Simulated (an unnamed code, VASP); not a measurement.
# WO3: VASP beside the unnamed code

Aim: how closely do two programs agree when they are given the same cell, functional and k mesh?

Program: the unnamed code. Level of theory: plane waves, with VASP 6.6.1 beside it; single point at LDA. Results are calculated unless marked as measured.

## (1) Set-up

Symmetry: P2_1/m, No. 11, monoclinic system. The conventional cell has a = 3.872 Å, b = 7.480 Å, c = 3.874 Å, α = 90.00°, β = 90.35°, γ = 90.00°. Nearest to W lie 6 O at 1.78 to 2.10 Å. O has 2 W at 1.78 to 2.10 Å nearest. O has 2 W at 1.90 Å nearest. Nearest to O lie 2 W at 1.78 to 2.10 Å. Farther neighbours and most contacts between anions are not listed.

## (2) VASP: single point, LDA

A single point gives forces, pressure and levels at one fixed geometry, so differences don't come from the geometry; what else differs is listed under the comparison.

Lines of VASP's logs that name or quote its potential files are left out.

Contents of INCAR:

```
SYSTEM = WO3
PREC = Accurate
ENCUT = 520
EDIFF = 1E-07
NELM = 100
ISMEAR = 0
SIGMA = 0.01
LREAL = .FALSE.
ALGO = Normal
GGA = CA
NBANDS = 32
LASPH = .TRUE.
LORBIT = 11
LWAVE = .FALSE.
LCHARG = .FALSE.
KPAR = 4
```

Contents of POSCAR:

```
WO3
1.0
    3.8720861615      0.0000000000      0.0000000000
    0.0000000000      7.4800857800      0.0000000000
   -0.0233556000      0.0000000000      3.8741869741
W O
2 6
Direct
    0.9428650600      0.2500000000      0.0583803200
    0.0571349400      0.7500000000      0.9416196800
    0.0180406300      0.7500000000      0.4831005600
    0.9819593700      0.2500000000      0.5168994400
    0.0000000000      0.0000000000      0.0000000000
    0.0000000000      0.5000000000      0.0000000000
    0.5161779900      0.7500000000      0.9807500900
    0.4838220100      0.2500000000      0.0192499100
```

Contents of KPOINTS:

```
Automatic mesh
0
Gamma
6 3 6
0 0 0
```

Potentials, in the order of the species: W and O (PBE family, release 64).

The run is started by

```bash
> mpirun -np 4 vasp_std
```

Numbers of over 12 decimals in the logs are rounded to 6 here.

Log:

```text
[banner, memory and clock lines left out]
running    4 mpi-ranks, on    1 nodes
 distrk:  each k-point on    1 cores,    4 groups
 distr:  one band on    1 cores,    1 groups

 POSCAR found type information on POSCAR W O
 POSCAR found :  2 types and       8 ions
|                                                                             |
|               ----> ADVICE to this user running VASP <----                  |
|                                                                             |
|     You enforced a specific xc type in the INCAR file but a different       |
|     [... a line on the potential file left out ...]
|     I HOPE YOU KNOW WHAT YOU ARE DOING!                                     |
|                                                                             |

 LDA part: xc-table for (Slater(with rela. corr.)+CA(PZ))
 , standard interpolation
 POSCAR, INCAR and KPOINTS ok, starting setup
 FFT: planning ... GRIDC
 FFT: planning ... GRID_SOFT
 FFT: planning ... GRID
 WAVECAR not read
 entering main loop
       N       E                     dE             d eps       ncg     rms          rms(c)
DAV:   1     0.293118815653E+03    0.29312E+03   -0.24562E+04  2560   0.139E+03
DAV:   2    -0.740400353157E+02   -0.36716E+03   -0.35204E+03  3568   0.349E+02
DAV:   3    -0.967442828281E+02   -0.22704E+02   -0.22496E+02  3176   0.873E+01
DAV:   4    -0.970720027961E+02   -0.32772E+00   -0.32693E+00  3056   0.120E+01
DAV:   5    -0.970790763479E+02   -0.70736E-02   -0.70706E-02  3120   0.160E+00    0.799E+01
DAV:   6    -0.809631676078E+02    0.16116E+02   -0.78035E+01  3112   0.483E+01    0.249E+01
DAV:   7    -0.801912643887E+02    0.77190E+00   -0.10888E+01  2936   0.214E+01    0.219E+01
DAV:   8    -0.797260409909E+02    0.46522E+00   -0.15408E+00  3504   0.907E+00    0.484E+00
DAV:   9    -0.796714246834E+02    0.54616E-01   -0.13645E-01  3304   0.294E+00    0.362E-01
DAV:  10    -0.796698204011E+02    0.16043E-02   -0.16490E-02  3288   0.741E-01    0.193E-01
DAV:  11    -0.796695923339E+02    0.22807E-03   -0.18594E-03  2992   0.277E-01    0.303E-02
DAV:  12    -0.796695898760E+02    0.24579E-05   -0.86147E-05  3256   0.731E-02    0.208E-02
DAV:  13    -0.796695905074E+02   -0.63139E-06   -0.14333E-05  3072   0.222E-02    0.166E-02
DAV:  14    -0.796695904886E+02    0.18848E-07   -0.60891E-06  3680   0.171E-02    0.193E-03
DAV:  15    -0.796695905982E+02   -0.10963E-06   -0.44036E-07  2944   0.463E-03    0.282E-03
DAV:  16    -0.796695905782E+02    0.19997E-07   -0.52013E-08  2160   0.191E-03
   1 F= -.79669591E+02 E0= -.79669591E+02  d E =-.976669E-27
```

Parts of OUTCAR (step 2):

```text
ion  position               nearest neighbor table
   1  0.943  0.250  0.058-   4 1.78   8 1.78   6 1.90   5 1.90   8 2.10   4 2.10
   2  0.057  0.750  0.942-   3 1.78   7 1.78   6 1.90   5 1.90   7 2.10   3 2.10
   3  0.018  0.750  0.483-   2 1.78   2 2.10
   4  0.982  0.250  0.517-   1 1.78   1 2.10
   5  0.000  0.000  0.000-   1 1.90   2 1.90
   6  0.000  0.500  0.000-   1 1.90   2 1.90
   7  0.516  0.750  0.981-   2 1.78   2 2.10
   8  0.484  0.250  0.019-   1 1.78   1 2.10

  LATTYP: Found a simple monoclinic cell.
 ALAT       =     3.8720861615
 B/A-ratio  =     1.9317973485
 C/A-ratio  =     1.0005607344
 COS(beta)  =    -0.0060284069

 Subroutine GETGRP returns: Found  4 space group operations
 (whereof  2 operations were pure point group operations)

The static configuration has the point symmetry S_2 .
 The point group associated with its full space group is C_2h.

 Found     40 irreducible k-points:

   k-points           NKPTS =     40   k-points in BZ     NKDIM =     40   number of bands    NBANDS=     32

   dimension x,y,z NGX =    30 NGY =   56 NGZ =   30
   dimension x,y,z NGXF=    60 NGYF=  112 NGZF=   60

   ENCUT  =  520.0 eV  38.22 Ry    6.18 a.u.   7.20 13.91  7.20*2*pi/ulx,y,z

   NELECT =      48.0000    total number of electrons

 k-points in reciprocal lattice and weights: Automatic mesh
   0.00000000  0.00000000  0.00000000       0.009
   0.16666667  0.00000000 -0.00000000       0.019
   0.33333333  0.00000000  0.00000000       0.019
   0.50000000  0.00000000  0.00000000       0.009
   0.00000000  0.33333333  0.00000000       0.019
   0.16666667  0.33333333 -0.00000000       0.037
   0.33333333  0.33333333  0.00000000       0.037
   0.50000000  0.33333333  0.00000000       0.019
   0.00000000  0.00000000  0.16666667       0.019
[...]
0.33333333  0.33333333  0.50000000       0.037
   0.50000000  0.33333333  0.50000000       0.019

 average (electrostatic) potential at core
       1 -45.8515       2 -45.8515       3 -73.8931       4 -73.8931       5 -73.7306
       6 -73.7306       7 -73.8894       8 -73.8894

 E-fermi :   0.1685

 k-point     1 :       0.0000    0.0000    0.0000
  band No.  band energies     occupation
    ...
     20      -1.4452      2.00000
     21      -1.2653      2.00000
     22      -1.2477      2.00000
     23      -0.9727      2.00000
     24      -0.9250      2.00000
     25       1.2928      0.00000
     26       1.4405      0.00000
     27       2.2672      0.00000
     28       2.3944      0.00000
     29       4.6674      0.00000
    ...

 k-point     2 :       0.1667    0.0000   -0.0000
  band No.  band energies     occupation
    ...
     20      -1.4247      2.00000
     21      -1.2619      2.00000
     22      -1.1481      2.00000
     23      -1.0068      2.00000
     24      -0.9544      2.00000
     25       1.3743      0.00000
     26       2.1649      0.00000
     27       2.5946      0.00000
     28       2.7083      0.00000
     29       4.7259      0.00000
    ...

 k-point     3 :       0.3333    0.0000    0.0000
  band No.  band energies     occupation
    ...
     20      -1.6629      2.00000
     21      -1.2614      2.00000
     22      -1.2505      2.00000
     23      -0.9566      2.00000
     24      -0.2310      2.00000
     25       1.3864      0.00000
     26       3.4610      0.00000
     27       3.6671      0.00000
     28       3.7655      0.00000
     29       4.7860      0.00000
    ...

  Total       -2.3151925     -2.0645945     -2.3255775      0.0000000      0.0000000      0.1029680
  in kB      -33.0571585    -29.4790288    -33.2054394      0.0000000      0.0000000      1.4702139
  external PRESSURE =     -31.9138756 kB  Pullay stress =       0.0000000 kB

  energy-cutoff  :      520.00
  volume of cell :      112.21
      direct lattice vectors                 reciprocal lattice vectors
     3.872086161  0.000000000  0.000000000     0.258258716  0.000000000  0.001556917
     0.000000000  7.480085780  0.000000000     0.000000000  0.133688306  0.000000000
    -0.023355600  0.000000000  3.874186974     0.000000000  0.000000000  0.258118673

 POSITION                                       TOTAL-FORCE (eV/Angst)
 -----------------------------------------------------------------------------------
      3.64949      1.87002      0.22618         0.162823      0.000000     -0.173053
      0.19924      5.61006      3.64801        -0.162823      0.000000      0.173053
      0.05857      5.61006      1.87162         0.032176      0.000000     -0.160339
      3.79016      1.87002      2.00257        -0.032176      0.000000      0.160339
      0.00000      0.00000      0.00000         0.000000      0.000000      0.000000
      0.00000      3.74004      0.00000        -0.000000      0.000000      0.000000
      1.97578      5.61006      3.79961         0.158446     -0.000000     -0.027371
      1.87295      1.87002      0.07458        -0.158446      0.000000      0.027371
 -----------------------------------------------------------------------------------
    total drift:                                0.000000      0.000000     -0.000000

  FREE ENERGIE OF THE ION-ELECTRON SYSTEM (eV)
  ---------------------------------------------------
  free  energy   TOTEN  =       -79.6695905782 eV

  energy  without entropy=      -79.6695905782  energy(sigma->0) =      -79.66959058

 total charge
# of ion       s       p       d       tot
------------------------------------------
    1        0.713   1.088   4.301   6.102
    2        0.713   1.088   4.301   6.102
    3        1.560   3.461   0.000   5.021
    4        1.560   3.461   0.000   5.021
    5        1.554   3.494   0.000   5.049
    6        1.554   3.494   0.000   5.049
    7        1.560   3.461   0.000   5.021
    8        1.560   3.461   0.000   5.021
--------------------------------------------------
tot         10.775  23.008   8.603  42.385

[... 3 further parts left out ...]
```

This run has no spin polarisation, although W can carry a moment. The PAW data sets were made with PBE, though LDA sets exist; this is a small mismatch. The data set W keeps the semicore shell frozen, which is cheaper and a little less accurate.

## (3) the unnamed code: single point, LDA

The unnamed code runs on its default PAW (the set named soft_2) files.

The same cell, functional (in two slightly different forms), mesh and smearing now go to the unnamed code, which takes its cutoff from its data sets.

Contents of input.yaml:

```yaml
crystal:
  lattice:
    - [3.8720861615, 0.0, 0.0]
    - [0.0, 7.48008578, 0.0]
    - [-0.0233556, 0.0, 3.8741869741]
  atoms:
    - { symbol: W, position: [0.94286506, 0.25, 0.05838032] }
    - { symbol: W, position: [0.05713494, 0.75, 0.94161968] }
    - { symbol: O, position: [0.01804063, 0.75, 0.48310056] }
    - { symbol: O, position: [0.98195937, 0.25, 0.51689944] }
    - { symbol: O, position: [0.0, 0.0, 0.0] }
    - { symbol: O, position: [0.0, 0.5, 0.0] }
    - { symbol: O, position: [0.51617799, 0.75, 0.98075009] }
    - { symbol: O, position: [0.48382201, 0.25, 0.01924991] }
hamiltonian:
  xc: lda
  pseudopotentials: { kind: paw }
kpoints:
  mp_grid: { grid: [6, 3, 6] }
scf:
  occupations: { method: gaussian, width: 0.01 }
  n_extra_bands: 6
output:
  forces: true
  stress: true
  eigenvalues: true
  write_density: true
  write_potential: true
  elf: true
  volumetric_format: npy
```

The run is started by

```bash
> dft run input.yaml --threads 4 --pin off --max-ram 9216MiB --backend cpu --events-out ev --progress --plain --runs-dir out
```

Log:

```text
scf.n_extra_bands = 6 over 32 filled bands (N_el = 64.0): the run solves 38 bands
Engine: dft, x86_64-unknown-linux-gnu
Pseudopotentials: kind: paw
Pseudopotential: W, paw, valence charge 14, recommended cutoff 420 eV (normal), W.paw
Pseudopotential: O, paw, valence charge 6, recommended cutoff 420 eV (normal), O.paw
Functional definition: SPW92
  exchange = slater_x
  correlation = pw_c
Crystal: 8 atoms, lattice volume = 112.210 Å³
Basis set: ecut = 420 eV, 2201 PW (Γ)
Bands: 38, of which v1, the nominal top of the filled ones, is band 32 counted from 1 (31 counted from 0)
Symmetry: 4 space group operations
Space group: P21/m (ITA 11), of the structure as read, at distance tolerance 4.8e-5 Å
k-points: 40 of 108
Non-local potential: W, projectors of the file, l = 0: 3, l = 1: 2, l = 2: 2, l = 3: 1
Non-local potential: O, projectors of the file, l = 0: 2, l = 1: 2, l = 2: 1
PAW form: soft (Blöchl's): semilocal exchange-correlation on the pseudo side does not see the compensation charge
PAW frozen core: W, regenerated for the run's functional, and the local potential with it (the file was generated under x = pbe(κ = 0.804, μ = 0.219515), c = pbe(β = 0.066725))
PAW frozen core: O, regenerated for the run's functional, and the local potential with it (the file was generated under x = pbe(κ = 0.804, μ = 0.219515), c = pbe(β = 0.066725))
PAW one-centre angular grid: W, 590 points (default); XC on 64 Gauss nodes
PAW one-centre angular grid: O, 110 points (default); XC on 64 Gauss nodes
Initial density: superposition of atomic densities (neutral atoms: chi_scale 0, normalization atom), corrected by the library's trained network
Initial wavefunctions: pseudopotential atomic-orbital guess
Functional: x = slater, c = lda
SCF iter   1: F=—  HF=-23593.521521 eV  |F-HF|=—  |Δ(HF+E_count)|=         —  Δρ=2.06e-2  dr2=4.79e-1  ethr=1.77e-3  ⟨swp⟩=6.3  Hψ=6132  notcnv=0
preconditioner: auto → Resta (q_TF=auto, 2.485 Å⁻¹)  ε∞=6.5  [insulator: Δε(μ)=0.981 eV  Ē_g=10.331 eV  σ=0.010 eV  W_gap=1.00  n_scr=36 (ndim 8)  ℏωp=24.3 eV  f_vac=0.200  D(μ)=0.00/eV (n_scr^D=0)  ε∞_Penn≈6.5]
SCF iter   2: F=—  HF=-23593.434456 eV  |F-HF|=—  |Δ(HF+E_count)|=   8.71e-2  Δρ=8.12e-3  dr2=5.49e-2  ethr=7.48e-4  ⟨swp⟩=2.0  Hψ=2754  notcnv=0  defer=64
SCF iter   3: F=—  HF=-23593.423112 eV  |F-HF|=—  |Δ(HF+E_count)|=   1.13e-2  Δρ=2.28e-3  dr2=3.28e-3  ethr=8.58e-5  ⟨swp⟩=2.0  Hψ=2359  notcnv=0  defer=64
SCF iter   4: F=—  HF=-23593.422576 eV  |F-HF|=—  |Δ(HF+E_count)|=   5.37e-4  Δρ=1.02e-3  dr2=1.05e-3  ethr=5.13e-6  ⟨swp⟩=2.7  Hψ=2840  notcnv=0  defer=64
SCF iter   5: F=—  HF=-23593.422390 eV  |F-HF|=—  |Δ(HF+E_count)|=   1.86e-4  Δρ=2.35e-4  dr2=8.77e-5  ethr=1.63e-6  ⟨swp⟩=2.0  Hψ=2470  notcnv=0  defer=64
SCF iter   6: F=—  HF=-23593.422419 eV  |F-HF|=—  |Δ(HF+E_count)|=   2.96e-5  Δρ=1.13e-4  dr2=2.43e-5  ethr=1.37e-7  ⟨swp⟩=2.2  Hψ=2303  notcnv=0  defer=64
SCF iter   7: F=—  HF=-23593.422422 eV  |F-HF|=—  |Δ(HF+E_count)|=   2.81e-6  Δρ=4.24e-5  dr2=3.07e-6  ethr=3.80e-8  ⟨swp⟩=2.1  Hψ=1702  notcnv=0  defer=64
SCF iter   8: F=-23593.422423 eV  HF=-23593.422423 eV  |F-HF|=3.10e-8  |Δ(HF+E_count)|=   1.41e-6  Δρ=8.33e-6  dr2=8.52e-8  ethr=1.56e-10  ⟨swp⟩=13.2  Hψ=12204  notcnv=0
SCF 1 converged in 8 iterations: F = -23593.422423 eV  dr2 = 8.52e-8
  greatest PAW one-centre occupation: 1.000 electrons in one spin orbital (limit 2), on the W atom at site 1 (counted from 0), in its partial waves of l = 0
SCF converged after 8 iterations
Free energy (F): -23593.422423 eV
Harris-Foulkes:  -23593.422423 eV  (|F-HF|=3.10e-8)
Internal energy: -23593.422423 eV  (E = F + TS)
E sigma→0 (E₀):  -23593.422423 eV
Fermi energy:    6.103698 eV
--- Per-component energies (eV) ---
  E_band       = -731.192306
  E_kinetic    = 1931.218595
  E_local      = -5489.014008  (includes V_loc(G=0)·N_el)
  E_nonlocal   = 306.526484
  E_hartree    = 2011.680660
  E_xc         = -956.126458
  E_vxc        = -1025.380337  (∫ρ·V_xc dr)
  E_paw        = -17499.790163  (= ΣΔE_a)
  E_vpaw       = -477.913694  (= ΣTr[D̂ρ^β])
  E_aug_tail   = 0.015061  (compensation charges beyond the density's cutoff)
  E_ewald      = -3899.080428
  E_core_change = 1.147835  (= ΣΔE_core)
  E_smearing   = -0.000000  (= −TS)
  E_closure    = -0.000000  (closes the sum)
  Σ components = -23593.422423   (vs F -23593.422423, Δ=0.00e0)
--- Forces (eV/Å), atoms counted from 1 ---
  atom   1  W     -0.06603457    -0.00000000     0.05667711
  atom   2  W      0.06603457     0.00000000    -0.05667711
  atom   3  O      0.06967584    -0.00000000     0.19064642
  atom   4  O     -0.06967584     0.00000000    -0.19064642
  atom   5  O      0.00000000     0.00000000     0.00000000
  atom   6  O      0.00000000    -0.00000000     0.00000000
  atom   7  O     -0.18866490    -0.00000000    -0.06712315
  atom   8  O      0.18866490     0.00000000     0.06712315
  max |Σ_I F_I| component: 5.55e-17 eV/Å
--- Stress (GPa, compression-positive) ---
       -6.064413       0.000000      -0.059013
        0.000000      -6.076454       0.000000
       -0.059012       0.000000      -6.078041
  P = ⅓ Tr σ = -6.0730 GPa (-60.730 kbar)
--- Band table (eV; the first three rows and the last of 40) ---
  k-point 0: bands = [... 28 lower, 4.0955, 4.1095, 4.3820, 4.4228, 6.7457, 6.8804, 7.6898, 7.8199, ... 2 higher]
  k-point 1: bands = [... 28 lower, 4.1067, 4.2109, 4.3514, 4.3977, 6.8051, 7.6081, 8.0249, 8.1397, ... 2 higher]
  k-point 2: bands = [... 28 lower, 4.0994, 4.1156, 4.3953, 5.1313, 6.8164, 8.8920, 9.0951, 9.1936, ... 2 higher]
  k-point 39: bands = [... 28 lower, 5.2235, 5.2389, 5.2746, 5.2809, 9.6730, 9.8352, 10.4819, 10.5421, ... 2 higher]
```

It took 3.3 s on 4 threads of Intel Xeon at 2.60GHz (Ice Lake), shared host; peak memory 0.53 GiB.

In the SCF lines HF is the Harris–Foulkes energy and dr2 the Hartree energy of the density residual, in eV; the loop may stop once dr2 is under the threshold and the program's other checks hold. Hψ counts applications of the Hamiltonian.

The run ends at a pressure of -6.07 GPa, with forces up to 0.20 eV/Å.

## (4) Side by side

Known differences besides the PAW data sets themselves: the two LDA forms differ slightly; the data sets hold 64 valence electrons in the unnamed code (default PAW (the set named soft_2) files) and 48 in VASP; the cutoff is 420 eV in the unnamed code and 520 eV in VASP; the unnamed code makes its cores anew for this functional, VASP keeps those of its PBE data sets. Total energies have different zeros and are not compared.

Both answers:

```tsv
quantity	unnamed code	VASP	difference
pressure (GPa)	-6.07	-3.19	-2.88
gap on the k mesh (eV)	1.284	1.197	+0.087
```

Forces (eV/Å; atoms numbered as in POSCAR):

```tsv
atom	unnamed code x, y, z	VASP x, y, z
W1	-0.066, 0.000, 0.057	0.163, 0.000, -0.173
W2	0.066, 0.000, -0.057	-0.163, 0.000, 0.173
O3	0.070, 0.000, 0.191	0.032, 0.000, -0.160
O4	-0.070, 0.000, -0.191	-0.032, 0.000, 0.160
O5	0.000, 0.000, 0.000	0.000, 0.000, 0.000
O6	0.000, 0.000, 0.000	0.000, 0.000, 0.000
O7	-0.189, 0.000, -0.067	0.158, 0.000, -0.027
O8	0.189, 0.000, 0.067	-0.158, 0.000, 0.027
```

The forces differ by 171 meV/Å r.m.s., which is 179.6 % of the r.m.s. force of 0.10 eV/Å (both taken over all components). The unnamed code's pressure holds a Pulay correction of 0.87 GPa; VASP's holds none.

## (5) Further runs

The difference is large enough to ask for its cause, so further runs change the set-up of one program at a time, as the table lists.

```tsv
run	r.m.s. force difference (meV/Å)
as above	171
cores kept as stored, as VASP does, whose cores stay as stored	164
The unnamed code's larger PAW set (cutoff 900 eV)	156
norm-conserving potentials (cutoff 1143 eV)	211
```

Wall times of the further runs, in the table's order: the unnamed code 2 s, the unnamed code 14 s and the unnamed code 12 s, on 4 threads of Intel Xeon at 2.60GHz (Ice Lake), shared host.

## (6) What came out

```
r.m.s. force difference (single point, LDA)         : 171 meV/Å
difference in pressure (single point, LDA)          : -2.9 GPa
difference in gap on the k mesh (single point, LDA) : 0.087 eV
```

**Reading.** The r.m.s. force difference is 171 meV/Å (single point, LDA), beyond the 12 meV/Å picked in this series as the mark of a large difference. Also far apart in the single point, LDA pair: the difference in pressure, -2.9 GPa and the difference in gap on the k mesh, 0.087 eV. For single point, LDA: no further run halves the r.m.s. force difference; only the unnamed code's side was varied, and the unnamed code's runs with other potentials lie closer to each other than to VASP, which for this quantity points to VASP's side; this was not tested here. 1 further run on this material is not shown. How closely two codes agree says nothing of how well the functional describes the real material.

[Lines on the potential files, build, host, timing and source positions are cut from VASP's logs without a mark.]

[Logs are printed without paths, hosts, clocks, repeated set-up lines and the standing remarks that a program may print on its own settings, such as how far it seeks lower states.]

[Hosts, paths, dates, database ids (printed as entryN), source tags and the programs' standing remarks are cut or masked in the printed files.]
